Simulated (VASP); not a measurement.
# Lattice of MnAs, functional by functional, part 3 of 3

Which functional gives which lattice for MnAs? The starting structure is a cell with measured lattice constants from the literature and the atomic positions of a computed structure of the Materials Project. The first relaxation on each setting starts from this cell expanded by 3 % in volume.

VASP 6.6.1.

Results so far: PBEsol 14.79 Å³ an atom; LDA 13.81 Å³ an atom; PBE 15.81 Å³ an atom; PBEsol + D3(BJ) 14.13 Å³ an atom; r2SCAN 17.37 Å³ an atom; PBEsol+U (Mn d 3.9 eV) 18.47 Å³ an atom.

## 8. Relaxation with LDA+U (Mn d 3.9 eV)

Level of this step: LDA, DFT+U (Mn d 3.9 eV), spin-polarised from a ferromagnetic start; plane waves and PAW (As, Mn_pv) (VASP).

File INCAR:

```
SYSTEM = MnAs
PREC = Accurate
ENCUT = 450
EDIFF = 1E-06
NELM = 100
ISMEAR = 1
SIGMA = 0.15
LREAL = .FALSE.
ALGO = Normal
GGA = CA
NBANDS = 31
ISPIN = 2
MAGMOM = 0 0 4 4
LDAU = .TRUE.
LDAUTYPE = 2
LDAUL = -1 2
LDAUU = 0 3.9
LDAUJ = 0 0
LDAUPRINT = 1
LASPH = .TRUE.
LMAXMIX = 4
LORBIT = 11
LWAVE = .FALSE.
LCHARG = .FALSE.
KPAR = 8
IBRION = 2
NSW = 50
ISIF = 3
EDIFFG = -0.006
```

File POSCAR:

```
MnAs
1.0
    3.7558239686      0.0000000000      0.0000000000
   -1.8779119843      3.2526389689      0.0000000000
    0.0000000000      0.0000000000      5.7618927829
As Mn
2 2
Direct
    0.3333333333      0.6666666667      0.2500000000
    0.6666666667      0.3333333333      0.7500000000
    0.0000000000      0.0000000000      0.5000000000
    0.0000000000      0.0000000000      0.0000000000
```

File KPOINTS:

```
Automatic mesh
0
Gamma
12 12 6
0 0 0
```

Potentials, in the order of the species: As and Mn_pv (LDA family, release 64).

Launch:

```bash
> mpirun -np 8 vasp_std
```

Output:

```text
[... set-up lines as in an earlier step ...]
 entering main loop
       N       E                     dE             d eps       ncg     rms          rms(c)
DAV:   1     0.328571780481E+03    0.32857E+03   -0.18000E+04 10048   0.112E+03
DAV:   2    -0.788100741287E+01   -0.33645E+03   -0.31973E+03  9655   0.343E+02
DAV:   3    -0.264858240543E+02   -0.18605E+02   -0.18261E+02 11242   0.890E+01
DAV:   4    -0.267921964771E+02   -0.30637E+00   -0.30599E+00 10117   0.112E+01
[...]
DAV:  14    -0.262196143697E+02   -0.97979E-05   -0.77300E-06 10842   0.241E-02    0.207E-02
DAV:  15    -0.262196162167E+02   -0.18470E-05   -0.30760E-06  8899   0.141E-02    0.582E-03
DAV:  16    -0.262196164699E+02   -0.25318E-06   -0.93896E-07  5333   0.658E-03
   1 F= -.26219616E+02 E0= -.26219804E+02  d E =-.262196E+02  mag=     7.9294
[... from here on, the cycles between the ionic steps are left out ...]
   2 F= -.26220842E+02 E0= -.26221099E+02  d E =-.122599E-02  mag=     7.9225
   3 F= -.26220852E+02 E0= -.26221118E+02  d E =-.123516E-02  mag=     7.9213
   4 F= -.26220856E+02 E0= -.26221119E+02  d E =-.123957E-02  mag=     7.9217
   5 F= -.26221237E+02 E0= -.26221552E+02  d E =-.381241E-03  mag=     7.9294
   6 F= -.26221274E+02 E0= -.26221616E+02  d E =-.417921E-03  mag=     7.9344
   7 F= -.26221286E+02 E0= -.26221622E+02  d E =-.429858E-03  mag=     7.9331
[...]
reached required accuracy - stopping structural energy minimisation
```

The job ended after 67 s (8 MPI ranks of Intel Xeon 6975P-C (Granite Rapids), shared host; peak memory 2.6 GiB).

OUTCAR, selected parts (step 8):

```text
  Total       -0.0034722     -0.0034722     -0.0078795      0.0000000      0.0000000      0.0000000
  in kB       -0.0793488     -0.0793488     -0.1800677      0.0000000      0.0000000      0.0000000
  external PRESSURE =      -0.1129217 kB  Pullay stress =       0.0000000 kB

 POSITION                                       TOTAL-FORCE (eV/Angst)
 -----------------------------------------------------------------------------------
     -0.00000      2.15813      1.44845        -0.000000     -0.000000     -0.000000
      1.86900      1.07907      4.34536        -0.000000      0.000000      0.000000
     -0.00000      0.00000      2.89691         0.000000     -0.000000      0.000000
      0.00000      0.00000      0.00000         0.000000      0.000000      0.000000
 -----------------------------------------------------------------------------------
    total drift:                               -0.000000      0.000000      0.000000

  FREE ENERGIE OF THE ION-ELECTRON SYSTEM (eV)
  ---------------------------------------------------
  free  energy   TOTEN  =       -26.2212858928 eV

  energy  without entropy=      -26.2222931324  energy(sigma->0) =      -26.22162164

 magnetization (x)
# of ion       s       p       d       tot
------------------------------------------
    1        0.019  -0.201   0.010  -0.172
    2        0.019  -0.201   0.010  -0.172
    3        0.036   0.027   4.005   4.068
    4        0.036   0.027   4.005   4.068
--------------------------------------------------
tot          0.110  -0.347   8.030   7.793

[... 2 parts as in an earlier step ...]

[... 2 further parts left out ...]
[key lines of the parts left out:]
E-fermi :   6.6145
```

With LDA+U (Mn d 3.9 eV) the relaxed cell holds 17.527 Å³ an atom, +2.59 % against the measured cell, with a = 3.738 Å and c = 5.794 Å. That is +18.55 % from PBEsol.

## 9. Relaxation with r2SCAN + rVV10

rVV10 adds a nonlocal correlation energy for dispersion. This run starts from the cell of an earlier relaxation, which isn't shown; the restart sets up the plane waves anew.

File INCAR:

```
SYSTEM = MnAs
PREC = Accurate
ENCUT = 450
EDIFF = 1E-06
NELM = 100
ISMEAR = 1
SIGMA = 0.15
LREAL = .FALSE.
ALGO = Normal
METAGGA = R2SCAN
LUSE_VDW = .TRUE.
IVDW_NL = 2
BPARAM = 11.95
CPARAM = 0.0093
LASPH = .TRUE.
NBANDS = 31
ISPIN = 2
MAGMOM = 0 0 4 4
LMAXMIX = 4
LORBIT = 11
LWAVE = .FALSE.
LCHARG = .FALSE.
KPAR = 8
IBRION = 2
NSW = 50
ISIF = 3
EDIFFG = -0.006
```

File POSCAR:

```
MnAs
1.0
    3.7303314112      0.0000000000      0.0000000000
   -1.8651657056      3.2305617666      0.0000000000
    0.0000000000      0.0000000000      5.6725506964
As Mn
2 2
Direct
    0.3333333333      0.6666666667      0.2500000000
    0.6666666667      0.3333333333      0.7500000000
    0.0000000000      0.0000000000      0.5000000000
    0.0000000000      0.0000000000      0.0000000000
```

KPOINTS is that of step 8.

Potentials, in the order of the species: As and Mn_pv (PBE family, release 64).

Launch:

```bash
> mpirun -np 8 vasp_std
```

Output:

```text
[banner, memory and clock lines left out]
running    8 mpi-ranks, on    1 nodes
[...]
[... a notice as in an earlier step ...]

|                                                                             |
|               ----> ADVICE to this user running VASP <----                  |
|                                                                             |
|     You have switched on vdW-DFT.                                           |
|     This routine was written and supplied by Jiri Klimes. We recommend      |
|     that you carefully read and cite the following publications:            |
|       J. Klimes, D.R. Bowler, A. Michelides                                 |
|          J. Phys.: Cond Matt. 22 022201 (2010)                              |
|       J. Klimes, D.R. Bowler, A. Michelides                                 |
|          Phys. Rev. B. 83, 195131 (2011)                                    |
|     and references therein.                                                 |
[...]
Total rVV10 correction in eV:      0.8597010    40.5771776
Total rVV10 correction in eV:      0.8597010    40.5771776
Total rVV10 correction in eV:      0.8597010    40.5771776
DAV:  18    -0.599984252462E+02    0.78250E-07   -0.60935E-08  4985   0.150E-03
Total rVV10 correction in eV:      0.8597007    40.5771776
Total rVV10 correction in eV:      0.8597007    40.5771776
Total rVV10 correction in eV:      0.8597007    40.5771776
Total rVV10 correction in eV:      0.8597007    40.5771776
Total rVV10 correction in eV:      0.8597007    40.5771776
Total rVV10 correction in eV:      0.8597007    40.5771776
Total rVV10 correction in eV:      0.8597007    40.5771776
Total rVV10 correction in eV:      0.8597007    40.5771776
Total rVV10 correction in eV:      0.8597010    40.5771776
Total rVV10 correction in eV:      0.8597010    40.5771776
Total rVV10 correction in eV:      0.8597010    40.5771776
Total rVV10 correction in eV:      0.8597010    40.5771776
Total rVV10 correction in eV:      0.8597010    40.5771776
Total rVV10 correction in eV:      0.8597010    40.5771776
Total rVV10 correction in eV:      0.8597010    40.5771776
Total rVV10 correction in eV:      0.8597010    40.5771776
   1 F= -.59998425E+02 E0= -.59997923E+02  d E =-.599984E+02  mag=     7.2305
[...]
reached required accuracy - stopping structural energy minimisation
```

The job ended after 2 min (8 MPI ranks; peak memory 3.8 GiB; 16 min of CPU time).

OUTCAR, selected parts (step 9):

```text
  Total       -0.0006888     -0.0006888     -0.0098369      0.0000000      0.0000000      0.0000000
  in kB       -0.0161426     -0.0161426     -0.2305490      0.0000000      0.0000000      0.0000000
  external PRESSURE =      -0.0876114 kB  Pullay stress =       0.0000000 kB

 POSITION                                       TOTAL-FORCE (eV/Angst)
 -----------------------------------------------------------------------------------
     -0.00000      2.15371      1.41814        -0.000000      0.000000      0.000000
      1.86517      1.07685      4.25441         0.000000     -0.000000      0.000000
      0.00000      0.00000      2.83628         0.000000      0.000000      0.000000
      0.00000      0.00000      0.00000         0.000000      0.000000      0.000000
 -----------------------------------------------------------------------------------
    total drift:                               -0.000000      0.000000     -0.000000

  FREE ENERGIE OF THE ION-ELECTRON SYSTEM (eV)
  ---------------------------------------------------
  free  energy   TOTEN  =       -59.9984252462 eV

  energy  without entropy=      -59.9969189790  energy(sigma->0) =      -59.99792316

 magnetization (x)
# of ion       s       p       d       tot
------------------------------------------
    1        0.019  -0.194   0.009  -0.166
    2        0.019  -0.194   0.009  -0.166
    3        0.042   0.034   3.650   3.726
    4        0.042   0.034   3.650   3.726
--------------------------------------------------
tot          0.122  -0.320   7.318   7.121

[... 2 parts as in an earlier step ...]

[... 2 further parts left out ...]
[key lines of the parts left out:]
E-fermi :   6.8236
```

With r2SCAN + rVV10 the relaxed cell holds 17.090 Å³ an atom, +0.03 % against the measured cell, with a = 3.730 Å and c = 5.673 Å. That is +15.59 % from PBEsol.

## 10. Comparison

| level | volume (Å³/atom) | against the measured cell (%) | a (Å) | c (Å) | pressure left (GPa) | core minutes |
| --- | --- | --- | --- | --- | --- | --- |
| PBEsol | 14.785 | -13.46 | 3.5781 | 5.334 | 0.0 | 18.8 |
| LDA | 13.812 | -19.16 | 3.4825 | 5.2602 | 0.03 | 39.9 |
| PBE | 15.812 | -7.45 | 3.6446 | 5.4982 | 0.0 | 20.4 |
| PBEsol + D3(BJ) | 14.127 | -17.31 | 3.5141 | 5.2838 | -0.05 | 20.4 |
| r2SCAN | 17.372 | 1.68 | 3.7475 | 5.7135 | -0.01 | 37.3 |
| PBEsol+U (Mn d 3.9 eV) | 18.465 | 8.08 | 3.7899 | 5.9379 | 0.01 | 16.0 |
| LDA+U (Mn d 3.9 eV) | 17.527 | 2.59 | 3.738 | 5.7938 | -0.01 | 8.93 |
| r2SCAN + rVV10 | 17.09 | 0.03 | 3.7303 | 5.6726 | -0.01 | 86.7 |

Core minutes are wall time times ranks, summed over the relaxations behind a row (those for a bulk modulus apart), on shared hosts.

## 11. Results

```
volume, PBEsol                 : 14.79 Å³/atom
volume, LDA                    : 13.81 Å³/atom
volume, PBE                    : 15.81 Å³/atom
volume, PBEsol + D3(BJ)        : 14.13 Å³/atom
volume, r2SCAN                 : 17.37 Å³/atom
volume, PBEsol+U (Mn d 3.9 eV) : 18.47 Å³/atom
volume, LDA+U (Mn d 3.9 eV)    : 17.53 Å³/atom
volume, r2SCAN + rVV10         : 17.09 Å³/atom
```

What this shows: Across 8 levels the volume of MnAs spans 33.7 %, from 13.81 Å³ an atom (LDA) to 18.47 Å³ (PBEsol+U (Mn d 3.9 eV)). Against the measured volume of the starting structure, r2SCAN + rVV10 comes nearest (+0.0 %) and LDA lies farthest (-19.2 %). The measured cell holds zero-point expansion and, unless it was taken cold, thermal expansion, which the runs lack, so small differences decide nothing. With LDA the restart alone still moved the volume by over 1 % (+5.1 %), so this cell may not have settled. Adding D3(BJ) to PBEsol changes the volume by -4.5 %. Adding rVV10 to r2SCAN changes the volume by -1.6 %. The cell's total moment differs too, from 3.6 to 8.0 μB, so the levels compare different magnetic states. The largest site moment differs between levels, from 1.83 to 4.21 μB, which bears on the volume too. All runs keep the symmetry of the start, so they can't find a distortion of lower symmetry. Further runs on this material are not shown.

[Lines on the potential files, build, host, timing and source positions are cut from VASP's logs without a mark.]

[Logs are printed without paths, hosts, clocks, repeated set-up lines and the standing remarks that a program may print on its own settings, such as how far it seeks lower states.]

[Hosts, paths, dates, database ids (printed as entryN), source tags and the programs' standing remarks are cut or masked in the printed files.]
